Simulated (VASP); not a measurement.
# Mn2Al3 (P4_132) in VASP: further runs

The runs below take Mn2Al3 through single point, with PBEsol.

Program: VASP 6.6.1. These are calculated values, not measurements. Logs are shortened: lines on timing, memory, paths and dates and some standing lists are left out, and cuts for length are marked.

## Step 1: The cell of the first run

It takes space group P4_132 (No. 213, cubic). Conventional cell: a = 6.269 Å, b = 6.269 Å, c = 6.269 Å, α = 90.00°, β = 90.00°, γ = 90.00°. Within 3.1 Å of Mn (site symmetry 3) lie 3 Mn at 2.32 Å and 9 Al at 2.56 to 2.67 Å. Within 3.4 Å of Al (site symmetry 2) lie 6 Mn at 2.56 to 2.67 Å and 8 Al at 2.63 to 3.24 Å.

## Step 2: Single point, PBEsol (12.32 Å³/atom)

Input file INCAR:

```
SYSTEM = Mn2Al3
ALGO = Fast
EDIFF = 1E-6
ENCUT = 520
GGA = PS
ISIF = 2
ISMEAR = 0
LASPH = .True.
LCHARG = .True.
LELF = .True.
LREAL = Auto
LVHAR = .True.
LWAVE = .False.
NBANDS = 86
NELM = 60
PREC = Accurate
SIGMA = 0.1
```

Input file KPOINTS:

```
k-points
0
Gamma
  6 6 6
  0 0 0
```

Input file POSCAR:

```
Mn2Al3
1.0
    6.2694735828      0.0000000000      0.0000000000
    0.0000000000      6.2694735828      0.0000000000
    0.0000000000      0.0000000000      6.2694735828
Mn Al
8 12
Direct
    0.1789620488      0.8210379512      0.3210379512
    0.3210379512      0.1789620488      0.8210379512
    0.8210379512      0.3210379512      0.1789620488
    0.6789620488      0.6789620488      0.6789620488
    0.5710379512      0.4289620488      0.9289620488
    0.4289620488      0.9289620488      0.5710379512
    0.9289620488      0.5710379512      0.4289620488
    0.0710379512      0.0710379512      0.0710379512
    0.7960696541      0.9539303459      0.3750000000
    0.7039303459      0.0460696541      0.8750000000
    0.2039303459      0.4539303459      0.1250000000
    0.2960696541      0.5460696541      0.6250000000
    0.9539303459      0.3750000000      0.7960696541
    0.0460696541      0.8750000000      0.7039303459
    0.4539303459      0.1250000000      0.2039303459
    0.5460696541      0.6250000000      0.2960696541
    0.3750000000      0.7960696541      0.9539303459
    0.8750000000      0.7039303459      0.0460696541
    0.1250000000      0.2039303459      0.4539303459
    0.6250000000      0.2960696541      0.5460696541
```

Potentials or basis: VASP PAW PBE potentials, release 64 (Mn_pv, Al).

On the command line:

```
$ cat potpaw_PBE.64/Mn_pv/POTCAR potpaw_PBE.64/Al/POTCAR > POTCAR
$ mpirun -np 1 vasp_std > vasp.out
```

OUTCAR:

```text
SYSTEM = Mn2Al3
   EDIFF = 1E-6
   ENCUT = 520
   GGA = PS
   ISIF = 2
   ISMEAR = 0
   LASPH = .True.
   LREAL = Auto
   NELM = 60
   PREC = Accurate

 ion  position               nearest neighbor table
   1  0.179  0.821  0.321-   6 2.32   7 2.32   8 2.32   9 2.56  14 2.56  19 2.56  16 2.61  17 2.61
                            11 2.61  18 2.67  12 2.67  15 2.67
   2  0.321  0.179  0.821-   5 2.32   6 2.32   8 2.32  10 2.56  15 2.56  17 2.56  12 2.61  13 2.61
                            19 2.61  20 2.67  11 2.67  14 2.67
   3  0.821  0.321  0.179-   5 2.32   7 2.32   8 2.32  11 2.56  13 2.56  18 2.56  15 2.61   9 2.61
                            20 2.61  19 2.67  16 2.67  10 2.67
   4  0.679  0.679  0.679-   5 2.32   6 2.32   7 2.32  12 2.56  16 2.56  20 2.56  10 2.61  18 2.61
                            14 2.61  17 2.67  13 2.67   9 2.67
   5  0.571  0.429  0.929-   2 2.32   3 2.32   4 2.32  10 2.56  13 2.56  20 2.56  16 2.61  17 2.61
                            11 2.61  15 2.67  18 2.67  12 2.67
   6  0.429  0.929  0.571-   1 2.32   2 2.32   4 2.32  12 2.56  14 2.56  17 2.56  15 2.61   9 2.61
                            20 2.61  16 2.67  19 2.67  10 2.67
   7  0.929  0.571  0.429-   1 2.32   3 2.32   4 2.32   9 2.56  16 2.56  18 2.56  12 2.61  13 2.61
                            19 2.61  14 2.67  11 2.67  20 2.67
   8  0.071  0.071  0.071-   1 2.32   2 2.32   3 2.32  11 2.56  15 2.56  19 2.56  10 2.61  18 2.61
                            14 2.61  13 2.67   9 2.67  17 2.67
   9  0.796  0.954  0.375-   1 2.56   7 2.56   6 2.61   3 2.61  15 2.63  20 2.63  16 2.64  18 2.64
[... 9 lines left out ...]
  14  0.046  0.875  0.704-   1 2.56   6 2.56   4 2.61   8 2.61  10 2.63  18 2.63  12 2.64  17 2.64
                             9 2.64  19 2.64   7 2.67   2 2.67  13 3.24  13 3.24
  15  0.454  0.125  0.204-   2 2.56   8 2.56   6 2.61   3 2.61   9 2.63  20 2.63  11 2.64  17 2.64
                            19 2.64  10 2.64   5 2.67   1 2.67  16 3.24  16 3.24
  16  0.546  0.625  0.296-   4 2.56   7 2.56   5 2.61   1 2.61  11 2.63  17 2.63  12 2.64   9 2.64
                            18 2.64  20 2.64   6 2.67   3 2.67  15 3.24  15 3.24
  17  0.375  0.796  0.954-   2 2.56   6 2.56   5 2.61   1 2.61  11 2.63  16 2.63  12 2.64  14 2.64
                            15 2.64  10 2.64   4 2.67   8 2.67  18 3.24  18 3.24
  18  0.875  0.704  0.046-   3 2.56   7 2.56   4 2.61   8 2.61  10 2.63  14 2.63  11 2.64  13 2.64
                             9 2.64  16 2.64   1 2.67   5 2.67  17 3.24  17 3.24
  19  0.125  0.204  0.454-   1 2.56   8 2.56   7 2.61   2 2.61  12 2.63  13 2.63   9 2.64  11 2.64
                            14 2.64  15 2.64   3 2.67   6 2.67  20 3.24  20 3.24
  20  0.625  0.296  0.546-   4 2.56   5 2.56   3 2.61   6 2.61   9 2.63  15 2.63  12 2.64  13 2.64
                            10 2.64  16 2.64   2 2.67   7 2.67  19 3.24  19 3.24

  LATTYP: Found a simple cubic cell.
 ALAT       =     6.2694735828

  Lattice vectors:

 A1 = (   6.2694735828,   0.0000000000,   0.0000000000)
 A2 = (   0.0000000000,   6.2694735828,   0.0000000000)
 A3 = (   0.0000000000,   0.0000000000,   6.2694735828)

Analysis of symmetry for initial positions (statically):
=====================================================================
 Subroutine PRICEL returns:
[... 177 lines left out ...]
  volume/ion in A,a.u.               =      12.32        83.15
  Fermi-wavevector in a.u.,A,eV,Ry     =   1.355875  2.562233 25.012923  1.838398
  Thomas-Fermi vector in A             =   2.482926
   LORBIT       =      0    0 simple, 1 ext, 2 COOP (PROOUT), +10 PAW based schemes
   GGA     = PS    functional components
   LHFCALC =     F    Hartree Fock is set to
   AEXX    =    0.0000 exact exchange contribution
   IVDW    =     0    specifies the selected vdW correction
   LEPSILON=     F    determine dielectric tensor
   LRPA    =     F    only Hartree local field effects (RPA)
 non-spin polarized calculation
 RMM-DIIS sequential band-by-band and
 Gauss-broadening in eV      SIGMA  =   0.10
  energy-cutoff  :      520.00
  volume of cell :      246.43
 maximum number of plane-waves:      6704
 NGX is ok and might be reduce to    48
   NGX = 23   NGY = 23   NGZ = 23

 number of electron     139.9999924 magnetization

 Free energy of the ion-electron system (eV)
  ---------------------------------------------------
  ext. energy  EPLUGINS =         0.00000000
  ---------------------------------------------------
  free energy    TOTEN  =      -131.84957127 eV

  energy without entropy =     -131.80721271  energy(sigma->0) =     -131.82839199

 E-fermi :  10.3113     XC(G=0): -12.1146

 val. band max:       10.3032935705   @ k =   0.5000   0.1667   0.0000
 cond. band min:      10.3198523309   @ k =   0.5000   0.5000   0.3333
 fundamental gap:      0.0165587605
 Fermi energy:        10.3113031961

 k-point     1 :       0.0000    0.0000    0.0000
  band No.  band energies     occupation
      1     -37.8139      2.00000
      2     -37.8139      2.00000
      3     -37.8008      2.00000
      4     -37.8008      2.00000
      5     -37.8008      2.00000
      6     -37.6206      2.00000
[... 1689 lines left out ...]
     81      11.7690      0.00000
     82      11.7690      0.00000
 [bands above 82 left out]

------------------------ aborting loop because EDIFF is reached ----------------------------------------

  FORCE on cell =-STRESS in cart. coord.  units (eV):
  Direction    XX          YY          ZZ          XY          YZ          ZX
  --------------------------------------------------------------------------------------
  -------------------------------------------------------------------------------------
  Total        8.7128509      8.7128509      8.7128509      0.0000000     -0.0000000      0.0000000
  in kB       56.6470937     56.6470937     56.6470937      0.0000000     -0.0000000      0.0000000
  external PRESSURE =      56.6470937 kB  Pullay stress =       0.0000000 kB

 VOLUME and BASIS-vectors are now :
 -----------------------------------------------------------------------------
  energy-cutoff  :      520.00
  volume of cell :      246.43
      direct lattice vectors                 reciprocal lattice vectors
     6.269473583  0.000000000  0.000000000     0.159503025  0.000000000  0.000000000
     0.000000000  6.269473583  0.000000000     0.000000000  0.159503025  0.000000000
     0.000000000  0.000000000  6.269473583     0.000000000  0.000000000  0.159503025

 POSITION                                       TOTAL-FORCE (eV/Angst)
 -----------------------------------------------------------------------------------
      1.12200      5.14748      2.01274         0.006128     -0.006128     -0.006128
      2.01274      1.12200      5.14748        -0.006128      0.006128     -0.006128
      5.14748      2.01274      1.12200        -0.006128     -0.006128      0.006128
      4.25673      4.25673      4.25673         0.006128      0.006128      0.006128
      3.58011      2.68937      5.82410        -0.006128      0.006128      0.006128
      2.68937      5.82410      3.58011         0.006128      0.006128     -0.006128
[... 12 lines left out ...]
      0.78368      1.27854      2.84590         0.000000      0.003444      0.003444
      3.91842      1.85620      3.42357         0.000000     -0.003444     -0.003444
 -----------------------------------------------------------------------------------
    total drift:                               -0.000001      0.000001      0.000000

  FREE ENERGIE OF THE ION-ELECTRON SYSTEM (eV)
  ---------------------------------------------------
  free  energy   TOTEN  =      -131.8495712655 eV

  energy  without entropy=     -131.8072127098  energy(sigma->0) =     -131.82839199
```

Wall time 8.3 min (1 thread of AMD EPYC 9R45 (Zen 5), shared host); peak memory 0.45 GiB.

What came out:

```
Free energy            : -131.8496 eV
Pressure               : 5.7 GPa
Largest force          : 0.011 eV/Å
Band gap on the k mesh : zero (bands 70 and 71 overlap by 0.27 eV)
```

Forces in eV/Å, atoms in the order of the input:
```
Mn   0.006 -0.006 -0.006
Mn  -0.006  0.006 -0.006
Mn  -0.006 -0.006  0.006
Mn   0.006  0.006  0.006
Mn  -0.006  0.006  0.006
Mn   0.006  0.006 -0.006
Mn   0.006 -0.006  0.006
Mn  -0.006 -0.006 -0.006
Al  -0.003  0.003  0.000
Al   0.003 -0.003  0.000
Al   0.003  0.003  0.000
Al  -0.003 -0.003  0.000
Al   0.003  0.000 -0.003
Al  -0.003  0.000  0.003
Al   0.003  0.000  0.003
Al  -0.003  0.000 -0.003
Al   0.000 -0.003  0.003
Al   0.000  0.003 -0.003
Al   0.000  0.003  0.003
Al   0.000 -0.003 -0.003
```

Caveat: the cell stands under pressure; the PAW data sets were made with another functional, which shifts forces and pressure a little; the run has no spin polarisation. Spin polarisation is off, so any magnetic state and its effect on volume and gap are missing.

## Step 3: Single point, PBEsol

This run uses another cell than the first one, of 12.70 Å³/atom.

Input file INCAR:

```
SYSTEM = Mn2Al3
ALGO = Fast
EDIFF = 1E-6
ENCUT = 520
GGA = PS
ISIF = 2
ISMEAR = 0
LASPH = .TRUE.
LCHARG = .FALSE.
LREAL = Auto
LWAVE = .FALSE.
NBANDS = 86
NELM = 100
PREC = Accurate
SIGMA = 0.1
```

Input file KPOINTS:

```
k-points
0
G
  6 6 6
  0 0 0
```

Input file POSCAR:

```
Mn2Al3
1.0
    6.3334522218      0.0000000000      0.0000000000
    0.0000000000      6.3334522218      0.0000000000
    0.0000000000      0.0000000000      6.3334522218
Mn Al
8 12
Direct
    0.1786527144      0.8213472856      0.3213472856
    0.3213472856      0.1786527144      0.8213472856
    0.8213472856      0.3213472856      0.1786527144
    0.6786527144      0.6786527144      0.6786527144
    0.5713472856      0.4286527144      0.9286527144
    0.4286527144      0.9286527144      0.5713472856
    0.9286527144      0.5713472856      0.4286527144
    0.0713472856      0.0713472856      0.0713472856
    0.7963345715      0.9536654285      0.3750000000
    0.7036654285      0.0463345715      0.8750000000
    0.2036654285      0.4536654285      0.1250000000
    0.2963345715      0.5463345715      0.6250000000
    0.9536654285      0.3750000000      0.7963345715
    0.0463345715      0.8750000000      0.7036654285
    0.4536654285      0.1250000000      0.2036654285
    0.5463345715      0.6250000000      0.2963345715
    0.3750000000      0.7963345715      0.9536654285
    0.8750000000      0.7036654285      0.0463345715
    0.1250000000      0.2036654285      0.4536654285
    0.6250000000      0.2963345715      0.5463345715
```

Potentials or basis: VASP PAW PBE potentials, release 64 (Mn_pv, Al).

On the command line:

```
$ cat potpaw_PBE.64/Mn_pv/POTCAR potpaw_PBE.64/Al/POTCAR > POTCAR
$ mpirun -np 1 vasp_std > vasp.out
```

OUTCAR:

```text
SYSTEM = Mn2Al3
   EDIFF = 1E-6
   ENCUT = 520
   GGA = PS
   ISIF = 2
   ISMEAR = 0
   LASPH = .TRUE.
   LREAL = Auto
   NELM = 100
   PREC = Accurate

 ion  position               nearest neighbor table
   1  0.179  0.821  0.321-   7 2.34   6 2.34   8 2.34   9 2.58  14 2.58  19 2.58  16 2.64  17 2.64
                            11 2.64  15 2.70  18 2.70  12 2.70
   2  0.321  0.179  0.821-   5 2.34   6 2.34   8 2.34  10 2.58  15 2.58  17 2.58  12 2.64  13 2.64
                            19 2.64  14 2.70  11 2.70  20 2.70
   3  0.821  0.321  0.179-   8 2.34   7 2.34   5 2.34  11 2.58  13 2.58  18 2.58  15 2.64   9 2.64
                            20 2.64  10 2.70  19 2.70  16 2.70
   4  0.679  0.679  0.679-   6 2.34   5 2.34   7 2.34  12 2.58  16 2.58  20 2.58  10 2.64  18 2.64
                            14 2.64  17 2.70   9 2.70  13 2.70
   5  0.571  0.429  0.929-   2 2.34   3 2.34   4 2.34  10 2.58  13 2.58  20 2.58  16 2.64  17 2.64
                            11 2.64  15 2.70  18 2.70  12 2.70
   6  0.429  0.929  0.571-   4 2.34   2 2.34   1 2.34  12 2.58  14 2.58  17 2.58  15 2.64   9 2.64
                            20 2.64  10 2.70  19 2.70  16 2.70
   7  0.929  0.571  0.429-   1 2.34   3 2.34   4 2.34   9 2.58  16 2.58  18 2.58  12 2.64  13 2.64
                            19 2.64  14 2.70  11 2.70  20 2.70
[... 259 lines left out ...]
      6     -37.9805      2.00000
[... 1689 lines left out ...]
     81      11.3296      0.00000
     82      11.3296      0.00000
 [bands above 82 left out]

------------------------ aborting loop because EDIFF is reached ----------------------------------------

  FORCE on cell =-STRESS in cart. coord.  units (eV):
  Direction    XX          YY          ZZ          XY          YZ          ZX
  --------------------------------------------------------------------------------------
  -------------------------------------------------------------------------------------
  Total        0.1939916      0.1939916      0.1939916      0.0000000      0.0000000     -0.0000000
  in kB        1.2234099      1.2234099      1.2234099      0.0000000      0.0000000     -0.0000000
  external PRESSURE =       1.2234099 kB  Pullay stress =       0.0000000 kB

 VOLUME and BASIS-vectors are now :
 -----------------------------------------------------------------------------
  energy-cutoff  :      520.00
  volume of cell :      254.05
      direct lattice vectors                 reciprocal lattice vectors
     6.333452222  0.000000000  0.000000000     0.157891773  0.000000000  0.000000000
     0.000000000  6.333452222  0.000000000     0.000000000  0.157891773  0.000000000
     0.000000000  0.000000000  6.333452222     0.000000000  0.000000000  0.157891773

 POSITION                                       TOTAL-FORCE (eV/Angst)
 -----------------------------------------------------------------------------------
      1.13149      5.20196      2.03524         0.001587     -0.001587     -0.001587
      2.03524      1.13149      5.20196        -0.001587      0.001587     -0.001587
      5.20196      2.03524      1.13149        -0.001587     -0.001587      0.001587
      4.29821      4.29821      4.29821         0.001587      0.001587      0.001587
      3.61860      2.71485      5.88158        -0.001587      0.001587      0.001587
      2.71485      5.88158      3.61860         0.001587      0.001587     -0.001587
[... 12 lines left out ...]
      0.79168      1.28991      2.87327         0.000000      0.001312      0.001312
      3.95841      1.87682      3.46018         0.000000     -0.001312     -0.001312
 -----------------------------------------------------------------------------------
    total drift:                               -0.000002      0.000002      0.000000

  FREE ENERGIE OF THE ION-ELECTRON SYSTEM (eV)
  ---------------------------------------------------
  free  energy   TOTEN  =      -131.9845918441 eV

  energy  without entropy=     -131.9410715885  energy(sigma->0) =     -131.96283172
```

Wall time 8 min (1 thread of AMD EPYC 9R45 (Zen 5), shared host); peak memory 0.45 GiB.

Results:

| Item | Value |
| --- | --- |
| Free energy | -131.9846 eV |
| Pressure | 0.1 GPa |
| Band gap on the k mesh | zero (bands 70 and 71 overlap by 0.26 eV) |

Forces in eV/Å, atoms in the order of the input:
```
Mn   0.002 -0.002 -0.002
Mn  -0.002  0.002 -0.002
Mn  -0.002 -0.002  0.002
Mn   0.002  0.002  0.002
Mn  -0.002  0.002  0.002
Mn   0.002  0.002 -0.002
Mn   0.002 -0.002  0.002
Mn  -0.002 -0.002 -0.002
Al  -0.001  0.001  0.000
Al   0.001 -0.001  0.000
Al   0.001  0.001  0.000
Al  -0.001 -0.001  0.000
Al   0.001  0.000 -0.001
Al  -0.001  0.000  0.001
Al   0.001  0.000  0.001
Al  -0.001  0.000 -0.001
Al   0.000 -0.001  0.001
Al   0.000  0.001 -0.001
Al   0.000  0.001  0.001
Al   0.000 -0.001 -0.001
```

Levels at points of the mesh, in eV from the Fermi level:
```
           k point  band 67  band 68  band 69  band 70  band 71  band 72  band 73  band 74
(0.00, 0.00, 0.00)    -0.87    -0.57    -0.57    -0.57     0.25     0.25     0.38     0.38
(0.50, 0.00, 0.00)    -0.92    -0.92     0.10     0.10     0.19     0.19     0.31     0.31
(0.50, 0.50, 0.00)    -0.50    -0.50    -0.04    -0.04     0.18     0.18     0.45     0.45
(0.50, 0.50, 0.50)    -0.55    -0.55     0.11     0.11     0.11     0.11     0.56     0.56
```

Caveat: the PAW data sets were made with another functional, which shifts forces and pressure a little; the run has no spin polarisation. Spin polarisation is off, so any magnetic state and its effect on volume and gap are missing.

## Step 4: Single point, PBEsol

This run uses another cell than the first one, of 12.70 Å³/atom.

Input file INCAR:

```
ALGO = Fast
EDIFF = 1E-7
ENCUT = 520
GGA = PS
ISIF = 2
ISMEAR = 0
LASPH = T
LCHARG = T
LELF = T
LREAL = Auto
LVHAR = T
LWAVE = F
NBANDS = 86
NELM = 80
PREC = Accurate
SIGMA = 0.1
```

Input file KPOINTS:

```
k-points
0
Gamma
  6 6 6
```

POSCAR is that of step 3.

On the command line:

```
$ cat potpaw_PBE.64/Mn_pv/POTCAR potpaw_PBE.64/Al/POTCAR > POTCAR
$ mpirun -np 1 vasp_std > vasp.out
```

Wall time 8.5 min (1 thread of AMD EPYC 9R45 (Zen 5), shared host); peak memory 0.45 GiB.

The run converged. Its results:

```
Free energy            : -131.9846 eV
Pressure               : 0.1 GPa
Band gap on the k mesh : zero (bands 70 and 71 overlap by 0.26 eV)
```

Forces on the atoms (eV/Å):
```
Mn   0.001 -0.001 -0.001
Mn  -0.001  0.001 -0.001
Mn  -0.001 -0.001  0.001
Mn   0.001  0.001  0.001
Mn  -0.001  0.001  0.001
Mn   0.001  0.001 -0.001
Mn   0.001 -0.001  0.001
Mn  -0.001 -0.001 -0.001
Al  -0.001  0.001  0.000
Al   0.001 -0.001  0.000
Al   0.001  0.001  0.000
Al  -0.001 -0.001  0.000
Al   0.001  0.000 -0.001
Al  -0.001  0.000  0.001
Al   0.001  0.000  0.001
Al  -0.001  0.000 -0.001
Al   0.000 -0.001  0.001
Al   0.000  0.001 -0.001
Al   0.000  0.001  0.001
Al   0.000 -0.001 -0.001
```

Levels at points of the mesh, in eV from the Fermi level:
```csv
k point,band 68,band 69,band 70,band 71,band 72,band 73
"(0.00, 0.00, 0.00)",-0.57,-0.57,-0.57,0.25,0.25,0.38
"(0.50, 0.00, 0.00)",-0.92,0.10,0.10,0.19,0.19,0.31
"(0.50, 0.50, 0.00)",-0.50,-0.04,-0.04,0.18,0.18,0.45
"(0.50, 0.50, 0.50)",-0.55,0.11,0.11,0.11,0.11,0.56
```

Caveat: the PAW data sets were made with another functional, which shifts forces and pressure a little; the run has no spin polarisation.
